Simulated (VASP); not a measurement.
# YZn (Pm-3m) in VASP: a series of runs

The runs below take YZn through single point, with PBEsol.

All numbers are computed with VASP 6.6.1; they aren't measurements. Logs are shortened: lines on timing, memory, paths and dates and some standing lists are left out, and cuts for length are marked.

## (1) The cell of the first run

The structure is cubic, space group Pm-3m (No. 221). The conventional cell has a = 3.590 Å, b = 3.590 Å, c = 3.590 Å, α = 90.00°, β = 90.00°, γ = 90.00°. Within 4.1 Å of Y (site symmetry m-3m) lie 8 Zn at 3.11 Å and 6 Y at 3.59 Å. Within 4.1 Å of Zn (site symmetry m-3m) lie 8 Y at 3.11 Å and 6 Zn at 3.59 Å.

## (2) Single point, PBEsol (23.14 Å³/atom)

INCAR

```
PREC = Accurate
ENCUT = 520
EDIFF = 1E-6
ISMEAR = 0
SIGMA = 0.1
LREAL = False
LASPH = True
NELM = 60
ALGO = Normal
ISIF = 2
LWAVE = False
LCHARG = True
GGA = PS
LELF = True
LVHAR = True
NBANDS = 18
```

KPOINTS

```
regular mesh
0
Gamma
  12 12 12
```

POSCAR

```
YZn
1.0
    3.5904305471      0.0000000000      0.0000000000
    0.0000000000      3.5904305471      0.0000000000
    0.0000000000      0.0000000000      3.5904305471
Y Zn
1 1
Direct
    0.0000000000      0.0000000000      0.0000000000
    0.5000000000      0.5000000000      0.5000000000
```

Potentials or basis: VASP PAW PBE potentials, release 64 (Y_sv, Zn).

Launch:

```bash
cat potpaw_PBE.64/Y_sv/POTCAR potpaw_PBE.64/Zn/POTCAR > POTCAR
mpirun -np 1 vasp_std > vasp.out
```

OUTCAR:

```text
PREC = Accurate
   ENCUT = 520
   EDIFF = 1E-6
   ISMEAR = 0
   LREAL = False
   LASPH = True
   NELM = 60
   ISIF = 2
   GGA = PS

 ion  position               nearest neighbor table
   1  0.000  0.000  0.000-   2 3.11   2 3.11   2 3.11   2 3.11   2 3.11   2 3.11   2 3.11   2 3.11

   2  0.500  0.500  0.500-   1 3.11   1 3.11   1 3.11   1 3.11   1 3.11   1 3.11   1 3.11   1 3.11

  LATTYP: Found a simple cubic cell.
 ALAT       =     3.5904305471

  Lattice vectors:

 A1 = (   3.5904305471,   0.0000000000,   0.0000000000)
 A2 = (   0.0000000000,   3.5904305471,   0.0000000000)
 A3 = (   0.0000000000,   0.0000000000,   3.5904305471)

Analysis of symmetry for initial positions (statically):
=====================================================================
 Subroutine PRICEL returns:
 Original cell was already a primitive cell.

 Routine SETGRP: Setting up the symmetry group for a
 simple cubic supercell.

 Subroutine GETGRP returns: Found 48 space group operations
 (whereof 48 operations were pure point group operations)
 out of a pool of 48 trial point group operations.

The static configuration has the point symmetry O_h .

Analysis of symmetry for dynamics (positions and initial velocities):
=====================================================================
 Subroutine PRICEL returns:
 Original cell was already a primitive cell.

 Routine SETGRP: Setting up the symmetry group for a
 simple cubic supercell.

 Subroutine GETGRP returns: Found 48 space group operations
 (whereof 48 operations were pure point group operations)
 out of a pool of 48 trial point group operations.

The dynamic configuration has the point symmetry O_h .

 Subroutine INISYM returns: Found 48 space group operations
 (whereof 48 operations are pure point group operations),
 and found     1 'primitive' translations

----------------------------------------------------------------------------------------

                                     Primitive cell

  volume of cell :      46.2849

  direct lattice vectors                    reciprocal lattice vectors
     3.590430547  0.000000000  0.000000000     0.278518129  0.000000000  0.000000000
     0.000000000  3.590430547  0.000000000     0.000000000  0.278518129  0.000000000
     0.000000000  0.000000000  3.590430547     0.000000000  0.000000000  0.278518129

  length of vectors
     3.590430547  3.590430547  3.590430547     0.278518129  0.278518129  0.278518129

[... 79 lines left out ...]
   NELM   =     60;   NELMIN=  2; NELMDL= -5     # of ELM steps
   EDIFF  = 0.1E-05   stopping-criterion for ELM
   LREAL  =      F    real-space projection
   EDIFFG = 0.1E-04   stopping-criterion for IOM
   NSW    =      0    number of steps for IOM
   IBRION =     -1    ionic relax: 0-MD 1-quasi-New 2-CG
   NFREE  =      0    steps in history (QN), initial steepest desc. (CG)
   ISIF   =      2    stress and relaxation
   ISYM   =      2    0-nonsym 1-usesym 2-fastsym
   POTIM  = 0.5000    time-step for ionic-motion
   TEBEG  =    0.0;   TEEND  =   0.0 temperature during run
   PSTRESS=    0.0 pullay stress
   NELECT =      23.0000    total number of electrons
   NUPDOWN=      -1.0000    fix difference up-down
   EMIN   =  10.00;   EMAX   =-10.00  energy-range for DOS
   EFERMI =   0.00;   METHOD = LEGACY
   ISMEAR =     0;   SIGMA  =   0.10  broadening in eV -4-tet -1-fermi 0-gaus
   EFERMI_NEDOS =   21; number of points for ismear=-14 and -15
   IALGO  =     38    algorithm
   IMIX   =      4    mixing-type and parameters
     AMIX     =   0.40;   BMIX     =  1.00
     AMIX_MAG =   1.60;   BMIX_MAG =  1.00
  volume/ion in A,a.u.               =      23.14       156.17
  Fermi-wavevector in a.u.,A,eV,Ry     =   1.296694  2.450397 22.877053  1.681416
  Thomas-Fermi vector in A             =   2.428134
   LORBIT       =      0    0 simple, 1 ext, 2 COOP (PROOUT), +10 PAW based schemes
   GGA     = PS    functional components
   LHFCALC =     F    Hartree Fock is set to
   AEXX    =    0.0000 exact exchange contribution
   IVDW    =     0    specifies the selected vdW correction
   LEPSILON=     F    determine dielectric tensor
   LRPA    =     F    only Hartree local field effects (RPA)
 non-spin polarized calculation
 Gauss-broadening in eV      SIGMA  =   0.10
  energy-cutoff  :      520.00
  volume of cell :       46.28
 maximum number of plane-waves:      1269
 NGX is ok and might be reduce to    28
   NGX = 13   NGY = 13   NGZ = 13

 number of electron      22.9999978 magnetization

 Free energy of the ion-electron system (eV)
  ---------------------------------------------------
  ext. energy  EPLUGINS =         0.00000000
  ---------------------------------------------------
  free energy    TOTEN  =        -9.10205399 eV

  energy without entropy =       -9.08877254  energy(sigma->0) =       -9.09541327

 E-fermi :   2.9473     XC(G=0): -10.4156

 val. band max:        2.9467220149   @ k =   0.0833   0.0833   0.0833
 cond. band min:       2.9771255575   @ k =   0.4167   0.3333   0.0000
 fundamental gap:      0.0304035426
 Fermi energy:         2.9472700750

 k-point     1 :       0.0000    0.0000    0.0000
  band No.  band energies     occupation
      1     -39.7363      2.00000
      2     -19.6087      2.00000
      3     -19.6087      2.00000
      4     -19.6087      2.00000
      5      -4.0547      2.00000
      6      -4.0547      2.00000
[... 481 lines left out ...]
      5      -4.0314      2.00000
      6      -3.9847      2.00000
[... 10 lines left out ...]
     17       9.1843      0.00000
     18      10.4749      0.00000

 [... further k-points ...]

------------------------ aborting loop because EDIFF is reached ----------------------------------------

  FORCE on cell =-STRESS in cart. coord.  units (eV):
  Direction    XX          YY          ZZ          XY          YZ          ZX
  --------------------------------------------------------------------------------------
  -------------------------------------------------------------------------------------
  Total       -1.0072624     -1.0072624     -1.0072624     -0.0000000     -0.0000000     -0.0000000
  in kB      -34.8669237    -34.8669237    -34.8669237     -0.0000000     -0.0000000     -0.0000000
  external PRESSURE =     -34.8669237 kB  Pullay stress =       0.0000000 kB

 VOLUME and BASIS-vectors are now :
 -----------------------------------------------------------------------------
  energy-cutoff  :      520.00
  volume of cell :       46.28
      direct lattice vectors                 reciprocal lattice vectors
     3.590430547  0.000000000  0.000000000     0.278518129  0.000000000  0.000000000
     0.000000000  3.590430547  0.000000000     0.000000000  0.278518129  0.000000000
     0.000000000  0.000000000  3.590430547     0.000000000  0.000000000  0.278518129

 POSITION                                       TOTAL-FORCE (eV/Angst)
 -----------------------------------------------------------------------------------
      0.00000      0.00000      0.00000         0.000000      0.000000      0.000000
      1.79522      1.79522      1.79522         0.000000      0.000000      0.000000
 -----------------------------------------------------------------------------------
    total drift:                                0.000000      0.000000      0.000000

  FREE ENERGIE OF THE ION-ELECTRON SYSTEM (eV)
  ---------------------------------------------------
  free  energy   TOTEN  =        -9.1020539900 eV

  energy  without entropy=       -9.0887725432  energy(sigma->0) =       -9.09541327
```

stdout:

```text
POSCAR found type information on POSCAR Y Zn
 POSCAR found :  2 types and       2 ions
 scaLAPACK will be used
 -----------------------------------------------------------------------------
|                                                                             |
|                                                                             |
|     You enforced a specific xc type in the INCAR file but a different       |
|     I HOPE YOU KNOW WHAT YOU ARE DOING!                                     |
|                                                                             |
 -----------------------------------------------------------------------------

 LDA part: xc-table for (Slater+PW92), standard interpolation
 POSCAR, INCAR and KPOINTS ok, starting setup
 FFT: planning ... GRIDC
 FFT: planning ... GRID_SOFT
 FFT: planning ... GRID
 WAVECAR not read
 entering main loop
```

Run time: 26 s. Hardware: 1 thread of Intel Xeon 6975P-C (Granite Rapids), shared host; peak memory 0.23 GiB.

What came out:

* Free energy: -9.1021 eV
* Pressure: -3.5 GPa
* Band gap on the k mesh: zero (an odd number of electrons rules out a gap without spin polarisation)

Caveat: the cell stands under tension; the PAW data sets were made with another functional, which shifts forces and pressure a little.

## (3) Single point, PBEsol (24.02 Å³/atom)

This run uses another cell than the first one, of 24.02 Å³/atom.

INCAR

```
SYSTEM = YZn
  ALGO = Normal
  EDIFF = 1E-6
  ENCUT = 520
  GGA = PS
  ISIF = 2
  ISMEAR = 0
  LASPH = .True.
  LCHARG = .False.
  LREAL = .False.
  LWAVE = .False.
  NBANDS = 18
  NELM = 100
  PREC = Accurate
  SIGMA = 0.1
```

KPOINTS

```
k-points
0
Gamma
  12 12 12
  0 0 0
```

POSCAR

```
YZn
1.0
    3.6350367299      0.0000000000      0.0000000000
    0.0000000000      3.6350367299      0.0000000000
    0.0000000000      0.0000000000      3.6350367299
Y Zn
1 1
Direct
    0.0000000000      0.0000000000      0.0000000000
    0.5000000000      0.5000000000      0.5000000000
```

Potentials or basis: VASP PAW PBE potentials, release 64 (Y_sv, Zn).

Launch:

```bash
cat potpaw_PBE.64/Y_sv/POTCAR potpaw_PBE.64/Zn/POTCAR > POTCAR
mpirun -np 1 vasp_std > vasp.out
```

Run time: 25 s. Hardware: 1 thread of Intel Xeon 6975P-C (Granite Rapids), shared host; peak memory 0.23 GiB.

Results (log left out):

```yaml
Free_energy: -9.0541 eV
Pressure: -5.3 GPa
Band_gap_on_the_k_mesh: zero (an odd number of electrons rules out a gap without spin polarisation)
```

Levels at points of the mesh, in eV from the Fermi level:
```
           k point  band 9  band 10  band 11  band 12  band 13  band 14  band 15  band 16
(0.00, 0.00, 0.00)   -6.78    -6.78    -0.01    -0.01     4.03     4.03     4.03     4.51
(0.50, 0.00, 0.00)   -6.76    -4.04    -3.28     0.43     1.39     1.39     4.15     5.27
(0.50, 0.50, 0.00)   -6.65    -3.81    -0.20    -0.20     0.11     2.66     2.66     5.25
(0.50, 0.50, 0.50)   -6.65    -1.72    -1.72    -1.72    -0.58     4.85     4.85     4.85
```

Caveat: the cell stands under tension; the PAW data sets were made with another functional, which shifts forces and pressure a little.
